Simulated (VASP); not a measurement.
# TiPd (P4/mmm) in VASP: further runs

Runs on TiPd. Level: PBEsol. Tasks: single point.

All numbers are computed with VASP 6.6.1; they aren't measurements. Logs are shortened: lines on timing, memory, paths and dates and some standing lists are left out, and cuts for length are marked.

## (1) The cell of the first run

It takes space group P4/mmm (No. 123, tetragonal). Conventional cell: a = 3.180 Å, b = 3.180 Å, c = 3.053 Å, α = 90.00°, β = 90.00°, γ = 90.00°. Ti (site symmetry 4/mmm) has 8 Pd at 2.72 Å and 6 Ti at 3.05 to 3.18 Å within 3.6 Å. Pd (site symmetry 4/mmm) has 8 Ti at 2.72 Å and 6 Pd at 3.05 to 3.18 Å within 3.6 Å.

## (2) Single point, PBEsol (strain -0.0400 x Voigt [0, 0, 1, 0, 0, 0])

File INCAR:

```
SYSTEM = TiPd
ALGO     = Fast           ! electronic algorithm
EDIFF    = 1E-7           ! SCF threshold, eV
ENCUT    = 520            ! plane-wave cutoff, eV
GGA      = PS             ! functional
ISIF     = 2              ! what is computed and relaxed
ISMEAR   = 0              ! smearing method
LASPH    = .TRUE.         ! aspherical terms in the spheres
LCHARG   = .FALSE.        ! write CHGCAR
LREAL    = .FALSE.        ! projectors in reciprocal space
LWAVE    = .FALSE.        ! write WAVECAR
NBANDS   = 18             ! bands
NELM     = 100            ! most SCF steps
PREC     = Accurate       ! precision mode
SIGMA    = 0.15           ! smearing width, eV
```

File KPOINTS:

```
k-points
0
G
  16 16 16
  0 0 0
```

File POSCAR:

```
TiPd
1.0
    3.1800000000      0.0000000000      0.0000000000
    0.0000000000      3.1800000000      0.0000000000
    0.0000000000      0.0000000000      3.0528000000
Ti Pd
1 1
Direct
    0.5000000000      0.5000000000      0.5000000000
    0.0000000000      0.0000000000      0.0000000000
```

Potentials or basis: VASP PAW PBE potentials, release 64 (Ti_sv, Pd).

On the command line:

```bash
$ cat potpaw_PBE.64/Ti_sv/POTCAR potpaw_PBE.64/Pd/POTCAR > POTCAR
$ mpirun -np 1 vasp_std > vasp.out
```

OUTCAR:

```text
SYSTEM = TiPd
   EDIFF = 1E-7
   ENCUT = 520
   GGA = PS
   ISIF = 2
   ISMEAR = 0
   LASPH = .TRUE.
   LREAL = .FALSE.
   NELM = 100
   PREC = Accurate

 ion  position               nearest neighbor table
   1  0.500  0.500  0.500-   2 2.72   2 2.72   2 2.72   2 2.72   2 2.72   2 2.72   2 2.72   2 2.72

   2  0.000  0.000  0.000-   1 2.72   1 2.72   1 2.72   1 2.72   1 2.72   1 2.72   1 2.72   1 2.72

  LATTYP: Found a simple tetragonal cell.
 ALAT       =     3.1800000000
 C/A-ratio  =     0.9600000000

  Lattice vectors:

 A1 = (   3.1800000000,   0.0000000000,   0.0000000000)
 A2 = (   0.0000000000,   3.1800000000,   0.0000000000)
 A3 = (   0.0000000000,   0.0000000000,   3.0528000000)

Analysis of symmetry for initial positions (statically):
=====================================================================
 Subroutine PRICEL returns:
 Original cell was already a primitive cell.

 Routine SETGRP: Setting up the symmetry group for a
 simple tetragonal supercell.

 Subroutine GETGRP returns: Found 16 space group operations
 (whereof 16 operations were pure point group operations)
 out of a pool of 16 trial point group operations.

The static configuration has the point symmetry D_4h.

Analysis of symmetry for dynamics (positions and initial velocities):
=====================================================================
 Subroutine PRICEL returns:
 Original cell was already a primitive cell.

 Routine SETGRP: Setting up the symmetry group for a
 simple tetragonal supercell.

 Subroutine GETGRP returns: Found 16 space group operations
 (whereof 16 operations were pure point group operations)
 out of a pool of 16 trial point group operations.

The dynamic configuration has the point symmetry D_4h.

 Subroutine INISYM returns: Found 16 space group operations
 (whereof 16 operations are pure point group operations),
 and found     1 'primitive' translations

----------------------------------------------------------------------------------------

                                     Primitive cell

  volume of cell :      30.8711

  direct lattice vectors                    reciprocal lattice vectors
     3.180000000  0.000000000  0.000000000     0.314465409  0.000000000  0.000000000
     0.000000000  3.180000000  0.000000000     0.000000000  0.314465409  0.000000000
     0.000000000  0.000000000  3.052800000     0.000000000  0.000000000  0.327568134

  length of vectors
     3.180000000  3.180000000  3.052800000     0.314465409  0.314465409  0.327568134

  position of ions in fractional coordinates (direct lattice)
     0.500000000  0.500000000  0.500000000
     0.000000000  0.000000000  0.000000000

  ion indices of the primitive-cell ions
   primitive index   ion index
                 1           1
                 2           2

----------------------------------------------------------------------------------------

 KPOINTS: k-points

Automatic generation of k-mesh.
 Grid dimensions read from file:
 generate k-points for:   16   16   16

 Generating k-lattice:

  Cartesian coordinates                     Fractional coordinates (reciprocal lattice)
     0.019654088  0.000000000  0.000000000     0.062500000  0.000000000  0.000000000
     0.000000000  0.019654088  0.000000000     0.000000000  0.062500000  0.000000000
     0.000000000  0.000000000  0.020473008     0.000000000  0.000000000  0.062500000

  Length of vectors
     0.019654088  0.019654088  0.020473008

  Shift w.r.t. Gamma in fractional coordinates (k-lattice)
     0.000000000  0.000000000  0.000000000

 Subroutine IBZKPT returns following result:
 ===========================================

 Found    405 irreducible k-points:

 Following reciprocal coordinates:
            Coordinates               Weight
  0.000000  0.000000  0.000000      1.000000
  0.062500  0.000000  0.000000      4.000000
  0.125000  0.000000  0.000000      4.000000
  0.187500  0.000000  0.000000      4.000000
  0.250000  0.000000  0.000000      4.000000
  0.312500  0.000000  0.000000      4.000000
[... 16 lines left out ...]
  0.437500  0.125000  0.000000      8.000000
  0.500000  0.125000  0.000000      4.000000
 [... further k-points ...]
   k-points           NKPTS =    405   k-points in BZ     NKDIM =    405   number of bands    NBANDS=     18
   number of dos      NEDOS =    301   number of ions     NIONS =      2
   total plane-waves  NPLWV =  13824
   dimension x,y,z NGX =    24 NGY =   24 NGZ =   24
   dimension x,y,z NGXF=    48 NGYF=   48 NGZF=   48
   ions per type =               1   1
   NGX,Y,Z   is equivalent  to a cutoff of  12.55, 12.55, 13.07 a.u.
   NGXF,Y,Z  is equivalent  to a cutoff of  25.09, 25.09, 26.14 a.u.
 SYSTEM =  TiPd
   PREC   = accura    normal or accurate (medium, high low for compatibility)
   ISTART =      0    job   : 0-new  1-cont  2-samecut
   ICHARG =      2    charge: 1-file 2-atom 10-const
   ISPIN  =      1    spin polarized calculation?
   LNONCOLLINEAR =      F non collinear calculations
   LSORBIT =      F    spin-orbit coupling
   LASPH  =      T    aspherical Exc in radial PAW
   ENCUT  =  520.0 eV  38.22 Ry    6.18 a.u.   5.91  5.91  5.68*2*pi/ulx,y,z
   NELM   =    100;   NELMIN=  2; NELMDL= -5     # of ELM steps
   EDIFF  = 0.1E-06   stopping-criterion for ELM
   LREAL  =      F    real-space projection
   EDIFFG = 0.1E-05   stopping-criterion for IOM
   NSW    =      0    number of steps for IOM
   IBRION =     -1    ionic relax: 0-MD 1-quasi-New 2-CG
   NFREE  =      0    steps in history (QN), initial steepest desc. (CG)
   ISIF   =      2    stress and relaxation
   ISYM   =      2    0-nonsym 1-usesym 2-fastsym
   POTIM  = 0.5000    time-step for ionic-motion
   TEBEG  =    0.0;   TEEND  =   0.0 temperature during run
   PSTRESS=    0.0 pullay stress
   NELECT =      22.0000    total number of electrons
   NUPDOWN=      -1.0000    fix difference up-down
   EMIN   =  10.00;   EMAX   =-10.00  energy-range for DOS
   EFERMI =   0.00;   METHOD = LEGACY
   ISMEAR =     0;   SIGMA  =   0.15  broadening in eV -4-tet -1-fermi 0-gaus
   EFERMI_NEDOS =   21; number of points for ismear=-14 and -15
   IALGO  =     68    algorithm
   IMIX   =      4    mixing-type and parameters
     AMIX     =   0.40;   BMIX     =  1.00
     AMIX_MAG =   1.60;   BMIX_MAG =  1.00
  volume/ion in A,a.u.               =      15.44       104.16
  Fermi-wavevector in a.u.,A,eV,Ry     =   1.462283  2.763315 29.092964  2.138273
  Thomas-Fermi vector in A             =   2.578515
   LORBIT       =      0    0 simple, 1 ext, 2 COOP (PROOUT), +10 PAW based schemes
   GGA     = PS    functional components
   LHFCALC =     F    Hartree Fock is set to
   AEXX    =    0.0000 exact exchange contribution
   IVDW    =     0    specifies the selected vdW correction
   LEPSILON=     F    determine dielectric tensor
   LRPA    =     F    only Hartree local field effects (RPA)
 non-spin polarized calculation
 RMM-DIIS sequential band-by-band and
 Gauss-broadening in eV      SIGMA  =   0.15
  energy-cutoff  :      520.00
  volume of cell :       30.87
 maximum number of plane-waves:       856
 NGX is ok and might be reduce to    24
   NGX = 11   NGY = 11   NGZ = 11

 number of electron      21.9999992 magnetization

 Free energy of the ion-electron system (eV)
  ---------------------------------------------------
  ext. energy  EPLUGINS =         0.00000000
  ---------------------------------------------------
  free energy    TOTEN  =       -15.27708838 eV

  energy without entropy =      -15.24400242  energy(sigma->0) =      -15.26054540

 E-fermi :  10.0609     XC(G=0): -12.6718

 val. band max:       10.0536909897   @ k =   0.2500   0.0625   0.3750
 cond. band min:      10.0626394711   @ k =   0.1875   0.0000   0.0000
 fundamental gap:      0.0089484815
 Fermi energy:        10.0608768571

 k-point     1 :       0.0000    0.0000    0.0000
  band No.  band energies     occupation
      1     -47.1801      2.00000
      2     -23.4508      2.00000
      3     -23.4508      2.00000
      4     -23.3732      2.00000
      5       2.5236      2.00000
      6       4.6752      2.00000
[... 10 lines left out ...]
     17      17.8014      0.00000
     18      19.0519      0.00000

 k-point     2 :       0.0625    0.0000    0.0000
  band No.  band energies     occupation
      1     -47.1795      2.00000
      2     -23.4572      2.00000
      3     -23.4505      2.00000
      4     -23.3729      2.00000
      5       2.5949      2.00000
      6       4.7127      2.00000
[... 10 lines left out ...]
     17      17.9994      0.00000
     18      19.2278      0.00000

 k-point     3 :       0.1250    0.0000    0.0000
  band No.  band energies     occupation
      1     -47.1778      2.00000
      2     -23.4755      2.00000
      3     -23.4497      2.00000
      4     -23.3720      2.00000
      5       2.8050      2.00000
      6       4.7992      2.00000
[... 10 lines left out ...]
     17      18.5459      0.00000
     18      19.7249      0.00000

 k-point     4 :       0.1875    0.0000    0.0000
  band No.  band energies     occupation
      1     -47.1753      2.00000
      2     -23.5028      2.00000
      3     -23.4484      2.00000
      4     -23.3707      2.00000
      5       3.1414      2.00000
      6       4.9222      2.00000
[... 375 lines left out ...]
      4     -23.3640      2.00000
      5       4.6429      2.00000
      6       5.4722      2.00000
[... 10 lines left out ...]
     17      20.6957      0.00000
     18      24.1555      0.00000

 k-point    23 :       0.4375    0.1250    0.0000
  band No.  band energies     occupation
      1     -47.1633      2.00000
      2     -23.6074      2.00000
      3     -23.4651      2.00000
      4     -23.3631      2.00000
      5       4.9309      2.00000
      6       5.6166      2.00000
[... 10 lines left out ...]
     17      21.5261      0.00000
     18      23.4332      0.00000

 k-point    24 :       0.5000    0.1250    0.0000
  band No.  band energies     occupation
      1     -47.1628      2.00000
      2     -23.6135      2.00000
      3     -23.4647      2.00000
      4     -23.3627      2.00000
      5       5.0345      2.00000
      6       5.7315      2.00000
[... 10 lines left out ...]
     17      22.0557      0.00000
     18      22.9186      0.00000

 [... further k-points ...]

------------------------ aborting loop because EDIFF is reached ----------------------------------------

  FORCE on cell =-STRESS in cart. coord.  units (eV):
  Direction    XX          YY          ZZ          XY          YZ          ZX
  --------------------------------------------------------------------------------------
  -------------------------------------------------------------------------------------
  Total       -0.0577168     -0.0577168     -0.4294540      0.0000000      0.0000000      0.0000000
  in kB       -2.9954364     -2.9954364    -22.2881813      0.0000000      0.0000000      0.0000000
  external PRESSURE =      -9.4263514 kB  Pullay stress =       0.0000000 kB

 VOLUME and BASIS-vectors are now :
 -----------------------------------------------------------------------------
  energy-cutoff  :      520.00
  volume of cell :       30.87
      direct lattice vectors                 reciprocal lattice vectors
     3.180000000  0.000000000  0.000000000     0.314465409  0.000000000  0.000000000
     0.000000000  3.180000000  0.000000000     0.000000000  0.314465409  0.000000000
     0.000000000  0.000000000  3.052800000     0.000000000  0.000000000  0.327568134

 POSITION                                       TOTAL-FORCE (eV/Angst)
 -----------------------------------------------------------------------------------
      1.59000      1.59000      1.52640         0.000000      0.000000      0.000000
      0.00000      0.00000      0.00000         0.000000      0.000000      0.000000
 -----------------------------------------------------------------------------------
    total drift:                                0.000000      0.000000     -0.000000

  FREE ENERGIE OF THE ION-ELECTRON SYSTEM (eV)
  ---------------------------------------------------
  free  energy   TOTEN  =       -15.2770883832 eV

  energy  without entropy=      -15.2440024178  energy(sigma->0) =      -15.26054540
```

It took 4.2 min on 1 thread of Intel Xeon Platinum 8259CL at 2.50GHz (Skylake/Cascade Lake), shared host; peak memory 0.34 GiB.

What came out:

```yaml
Free_energy: -15.2771 eV
Pressure: -0.9 GPa
Band_gap_on_the_k_mesh: zero (bands 11 and 12 overlap by 2.24 eV)
```

Levels at points of the mesh, in eV from the Fermi level:
```tsv
k point	band 8	band 9	band 10	band 11	band 12	band 13	band 14	band 15
(0.00, 0.00, 0.00)	-3.27	-3.05	-3.05	0.33	0.61	2.24	2.26	2.26
(0.50, 0.00, 0.00)	-3.49	-3.31	-2.68	-0.97	-0.71	0.28	0.60	1.66
(0.50, 0.50, 0.00)	-3.93	-2.08	-0.96	0.28	0.28	0.68	2.27	2.31
(0.00, 0.00, 0.50)	-3.55	-3.47	-2.79	-0.86	-0.17	0.24	0.24	1.51
(0.50, 0.00, 0.50)	-4.18	-1.96	-0.59	0.55	0.61	1.03	2.24	2.32
(0.50, 0.50, 0.50)	-2.02	-1.85	-1.83	-1.83	-1.69	2.35	2.55	7.03
```

Caveat: the cell differs from its parent crystal (strain -0.0400 x Voigt [0, 0, 1, 0, 0, 0]); the PAW data sets were made with another functional, which shifts forces and pressure a little.

## (3) Single point, PBEsol (strain -0.0300 x Voigt [0, 0, 1, 0, 0, 0])

File INCAR:

```
PREC = Accurate
ENCUT = 520
EDIFF = 1E-6
ISMEAR = 0
SIGMA = 0.15
LREAL = F
LASPH = T
NELM = 100
ALGO = Fast
ISIF = 2
LWAVE = F
LCHARG = T
GGA = PS
LELF = T
LVHAR = T
NBANDS = 18
```

File KPOINTS:

```
Automatic mesh
0
Gamma
  16 16 16
```

Changes to POSCAR since step 2:

```diff
@@ -4,3 +4,3 @@
     0.0000000000      3.1800000000      0.0000000000
-    0.0000000000      0.0000000000      3.0528000000
+    0.0000000000      0.0000000000      3.0846000000
 Ti Pd
```

Potentials or basis: VASP PAW PBE potentials, release 64 (Ti_sv, Pd).

On the command line:

```bash
$ cat potpaw_PBE.64/Ti_sv/POTCAR potpaw_PBE.64/Pd/POTCAR > POTCAR
$ mpirun -np 1 vasp_std > vasp.out
```

It took 3.5 min on 1 thread of Intel Xeon Platinum 8259CL at 2.50GHz (Skylake/Cascade Lake), shared host; peak memory 0.34 GiB.

It converged, with:

| Property | Result |
| --- | --- |
| Free energy | -15.2714 eV |
| Pressure | -2.6 GPa |
| Band gap on the k mesh | zero (bands 11 and 12 overlap by 2.21 eV) |

Stress tensor (GPa, compression positive):
```
-2.09  0.00  0.00
 0.00 -2.09  0.00
 0.00  0.00 -3.56
```

Levels at points of the mesh, in eV from the Fermi level:
| k point | band 9 | band 10 | band 11 | band 12 | band 13 | band 14 |
| --- | --- | --- | --- | --- | --- | --- |
| (0.00, 0.00, 0.00) | -3.04 | -3.04 | 0.36 | 0.56 | 2.20 | 2.22 |
| (0.50, 0.00, 0.00) | -3.31 | -2.66 | -0.94 | -0.67 | 0.30 | 0.53 |
| (0.50, 0.50, 0.00) | -2.04 | -0.90 | 0.32 | 0.32 | 0.73 | 2.26 |
| (0.00, 0.00, 0.50) | -3.48 | -2.74 | -0.86 | -0.28 | 0.27 | 0.27 |
| (0.50, 0.00, 0.50) | -1.95 | -0.64 | 0.52 | 0.57 | 0.99 | 2.22 |
| (0.50, 0.50, 0.50) | -1.86 | -1.79 | -1.79 | -1.69 | 2.34 | 2.49 |

Caveat: the cell differs from its parent crystal (strain -0.0300 x Voigt [0, 0, 1, 0, 0, 0]); the PAW data sets were made with another functional, which shifts forces and pressure a little.

## (4) Single point, PBEsol (strain -0.0200 x Voigt [0, 0, 1, 0, 0, 0])

File INCAR:

```
SYSTEM = TiPd
ALGO = Fast ; EDIFF = 1E-7
ENCUT = 520 ; GGA = PS
ISIF = 2 ; ISMEAR = 0
LASPH = .True. ; LCHARG = .False.
LREAL = .False. ; LWAVE = .False.
NBANDS = 18 ; NELM = 100
PREC = Accurate ; SIGMA = 0.15
```

File KPOINTS:

```
k-points
0
Gamma
  16 16 16
  0 0 0
```

Changes to POSCAR since step 3:

```diff
@@ -4,3 +4,3 @@
     0.0000000000      3.1800000000      0.0000000000
-    0.0000000000      0.0000000000      3.0846000000
+    0.0000000000      0.0000000000      3.1164000000
 Ti Pd
```

On the command line:

```bash
$ cat potpaw_PBE.64/Ti_sv/POTCAR potpaw_PBE.64/Pd/POTCAR > POTCAR
$ mpirun -np 1 vasp_std > vasp.out
```

Wall time 4.5 min (1 thread of Intel Xeon Platinum 8259CL at 2.50GHz (Skylake/Cascade Lake), shared host); peak memory 0.34 GiB.

It converged, with:

```
Free energy            : -15.2632 eV
Pressure               : -4.1 GPa
Band gap on the k mesh : zero (bands 11 and 12 overlap by 2.19 eV)
```

Stress tensor (GPa, compression positive):
```
-3.80  0.00  0.00
 0.00 -3.80  0.00
 0.00  0.00 -4.78
```

Levels at points of the mesh, in eV from the Fermi level:
```tsv
k point	band 7	band 8	band 9	band 10	band 11	band 12	band 13	band 14	band 15	band 16
(0.00, 0.00, 0.00)	-5.22	-3.13	-3.03	-3.03	0.39	0.52	2.17	2.18	2.18	7.83
(0.50, 0.00, 0.00)	-3.58	-3.39	-3.31	-2.65	-0.91	-0.64	0.32	0.47	1.58	2.86
(0.50, 0.50, 0.00)	-3.93	-3.93	-2.00	-0.84	0.37	0.37	0.78	2.22	2.22	2.25
(0.00, 0.00, 0.50)	-3.48	-3.42	-3.42	-2.70	-0.86	-0.38	0.30	0.30	1.51	3.10
(0.50, 0.00, 0.50)	-4.08	-4.05	-1.93	-0.67	0.50	0.53	0.95	2.19	2.23	2.35
(0.50, 0.50, 0.50)	-4.40	-1.94	-1.86	-1.75	-1.75	-1.69	2.33	2.42	6.86	8.24
```

Caveat: the cell differs from its parent crystal (strain -0.0200 x Voigt [0, 0, 1, 0, 0, 0]); the cell stands under tension; the PAW data sets were made with another functional, which shifts forces and pressure a little.

(Part 1 of 2 ends here.)
